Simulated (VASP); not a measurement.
# VSi14C16 (a cell with a defect) in VASP: a series of runs, part 2 of 2

VASP 6.6.1. Earlier steps stand in the parts before.

## 4. Single point, PBE

The input, INCAR:

```
SYSTEM = VSi14C16
ALGO = Normal ; EDIFF = 1E-6
ENCUT = 520 ; GGA = PE
GGA_COMPAT = .False. ; ISIF = 2
ISMEAR = 0 ; LASPH = .True.
LCHARG = .False. ; LREAL = Auto
LWAVE = .False. ; NBANDS = 88
NELECT = 134.0 ; NELM = 120
PREC = Accurate ; SIGMA = 0.01
```

The input, KPOINTS:

```
Automatic mesh
0
Gamma
  1 1 1
  0.25 0.25 0.25
```

The input, POSCAR:

```
VSi14C16
1.0
    6.1879230300      0.0000000560      0.0000000000
   -3.0939615635      5.3588985120      0.0000000000
    0.0000000000      0.0000000000     10.1287833600
Si V C
14 1 16
Direct
    0.3368551877      0.1673336112      0.9387967946
    0.0030207448      0.0114805957      0.1920257976
    0.3327421771      0.6623045870      0.9368727807
    0.1617788940      0.8338693725      0.4358075760
   -0.0028813374      0.5019640554      0.6852591269
    0.0012376490      0.4985016944      0.1916274133
    0.8341665105      0.1675076009      0.9396037118
    0.6523918184      0.3168041965      0.4315687031
    0.4945736149     -0.0069127562      0.6851561044
    0.4969282594     -0.0024487604      0.1873547368
    0.8398783392      0.6711904520      0.9393053036
    0.6661718245      0.8288256583      0.4370582378
    0.5118629923      0.4999231401      0.6861500719
    0.4918879362      0.4982051448      0.1907680682
    0.0103186750      0.0252938079      0.6831077108
    0.3489345051      0.1673557849      0.7538521711
    0.1655911629      0.3396662743      0.2471095263
   -0.0114195263     -0.0189519887      0.5067113041
    0.0028908978      0.0032784348      0.0021779689
    0.3337254913      0.6593235390      0.7479052590
    0.1638344561      0.8372023613      0.2493422919
   -0.0326241071      0.5091859657      0.5017521618
    0.0003977517      0.5014482902      0.0015509528
    0.8220512483      0.1685911579      0.7522640990
    0.6614888025      0.3315450361      0.2468775741
    0.4926762893     -0.0114223529      0.5003220439
    0.4986340727     -0.0034852267      0.0003961224
    0.8483445364      0.6730280753      0.7559871073
    0.6647967295      0.8350243962      0.2496410572
    0.5382936043      0.5104708097      0.5054953429
    0.5036324952      0.5019135256      0.0001071739
```

Potentials or basis: VASP PAW PBE potentials, release 64 (Si, V_sv, C).

Command:

```console
> cat potpaw_PBE.64/Si/POTCAR potpaw_PBE.64/V_sv/POTCAR potpaw_PBE.64/C/POTCAR > POTCAR
> mpirun -np 1 vasp_std > vasp.out
```

OUTCAR:

```text
SYSTEM = VSi14C16
   EDIFF = 1E-6
   ENCUT = 520
   GGA = PE
   ISIF = 2
   ISMEAR = 0
   LASPH = .True.
   LREAL = Auto
   NELECT = 134.0
   NELM = 120
   PREC = Accurate

 ion  position               nearest neighbor table
   1  0.337  0.167  0.939-  16 1.87  27 1.89  31 1.90  19 1.90  11 3.07   3 3.08  10 3.08   7 3.08
                            14 3.11   7 3.11   3 3.11  11 3.12  13 3.12   9 3.13   2 3.13
   2  0.003  0.011  0.192-  17 1.85  21 1.89  29 1.90  19 1.92  14 3.02   6 3.02   4 3.06  12 3.07
                            10 3.09   7 3.09  10 3.10   1 3.13  11 3.14
   3  0.333  0.662  0.937-  31 1.89  23 1.90  27 1.90  20 1.91   7 3.07   1 3.08  11 3.08  14 3.10
                             9 3.11  10 3.11  11 3.11   1 3.11   7 3.11   5 3.12  13 3.13   6 3.13
   4  0.162  0.834  0.436-  18 1.86  22 1.87  21 1.89  26 1.89   8 3.01  12 3.05   6 3.06   2 3.06
                             5 3.09  10 3.09   9 3.09  12 3.14
   5  0.997  0.502  0.685-  28 1.86  22 1.87  24 1.91  20 1.91  15 2.99  13 3.00   9 3.06   4 3.09
                            11 3.11   3 3.12   9 3.13   7 3.14
   6  0.001  0.499  0.192-  17 1.82  25 1.90  21 1.91  23 1.93   2 3.02  14 3.04   4 3.06   8 3.07
                            10 3.08   7 3.11  10 3.11  11 3.12   3 3.13
[... 271 lines left out ...]
      5      -7.0809      2.00000
      6      -6.4268      2.00000
[... 481 lines left out ...]
     78      12.0577      0.00000
     79      12.4053      0.00000
 [bands above 79 left out]

------------------------ aborting loop because EDIFF is reached ----------------------------------------

  FORCE on cell =-STRESS in cart. coord.  units (eV):
  Direction    XX          YY          ZZ          XY          YZ          ZX
  --------------------------------------------------------------------------------------
  -------------------------------------------------------------------------------------
  Total       13.1231977     10.0075529     18.7740335     -2.0747667      1.2277692      0.5109504
  in kB       62.5997407     47.7376193     89.5551263     -9.8969674      5.8566542      2.4373145
  external PRESSURE =      66.6308288 kB  Pullay stress =       0.0000000 kB

 VOLUME and BASIS-vectors are now :
 -----------------------------------------------------------------------------
  energy-cutoff  :      520.00
  volume of cell :      335.88
      direct lattice vectors                 reciprocal lattice vectors
     6.187923030  0.000000056  0.000000000     0.161605112  0.093302757  0.000000000
    -3.093961564  5.358898512  0.000000000    -0.000000002  0.186605511  0.000000000
     0.000000000  0.000000000 10.128783360     0.000000000  0.000000000  0.098728541

 POSITION                                       TOTAL-FORCE (eV/Angst)
 -----------------------------------------------------------------------------------
      1.56671      0.89672      9.50887        -0.116141      0.100271      0.049265
     -0.01683      0.06152      1.94499        -0.073110     -0.042818      0.034646
      0.00984      3.54922      9.48938        -0.025153      0.070957     -0.085277
     -1.57888      4.46862      4.41420         0.001017     -0.441341      0.124355
      4.61704      2.68997      6.94084         0.220112     -0.353900     -0.394256
     -1.53469      2.67142      1.94095        -0.219508      0.159839      0.032429
[... 23 lines left out ...]
      1.75154      2.73556      5.12005         0.208090     -0.241199     -0.328473
      1.56354      2.68970      0.00109         0.091304     -0.009138      0.067484
 -----------------------------------------------------------------------------------
    total drift:                                0.014457     -0.025372     -0.012188

  FREE ENERGIE OF THE ION-ELECTRON SYSTEM (eV)
  ---------------------------------------------------
  free  energy   TOTEN  =      -226.8767694182 eV

  energy  without entropy=     -226.8767694182  energy(sigma->0) =     -226.87676942
```

stdout:

```text
POSCAR found type information on POSCAR SiV C
 POSCAR found :  3 types and      31 ions
 scaLAPACK will be used
 LDA part: xc-table for (Slater+PW92), standard interpolation
 POSCAR, INCAR and KPOINTS ok, starting setup
 FFT: planning ... GRIDC
 FFT: planning ... GRID_SOFT
 FFT: planning ... GRID
 WAVECAR not read
 entering main loop
 the old and the new charge density differ
 old charge density:   133.00000 new  134.00000
    0.457E+01
```

Run time: 4.7 min. Hardware: 1 thread of Intel Xeon (Emerald Rapids), shared host; peak memory 0.48 GiB.

What came out:

| Property | Result |
| --- | --- |
| Free energy | -226.8768 eV |
| Largest force | 0.947 eV/Å |

Forces on the atoms (eV/Å):
```
Si  -0.116  0.100  0.049
Si  -0.073 -0.043  0.035
Si  -0.025  0.071 -0.085
Si   0.001 -0.441  0.124
Si   0.220 -0.354 -0.394
Si  -0.220  0.160  0.032
Si  -0.098  0.014 -0.225
Si   0.337  0.267  0.257
Si   0.351 -0.026  0.044
Si  -0.143  0.132 -0.030
Si  -0.240  0.050  0.066
Si  -0.143  0.084 -0.063
Si   0.103  0.124  0.250
Si  -0.024  0.061 -0.049
V    0.578 -0.311  0.113
C   -0.307  0.374 -0.105
C    0.235 -0.066  0.027
C   -0.064  0.105  0.014
C   -0.004 -0.030  0.073
C   -0.032  0.085  0.059
C    0.140 -0.167 -0.053
C   -0.163 -0.013  0.059
C    0.106 -0.066  0.006
C   -0.248  0.279  0.240
C    0.142 -0.124 -0.074
C   -0.036  0.033 -0.023
C    0.123 -0.031  0.023
C   -0.931  0.066 -0.162
C    0.231 -0.084  0.052
C    0.208 -0.241 -0.328
C    0.091 -0.009  0.067
```

Caveat: the k points lie up to 0.59 Å⁻¹ apart; the cell carries a net charge on a neutralising background, which shifts energy and pressure; the cell is charged against a uniform background, so pressure and absolute levels hang on convention.
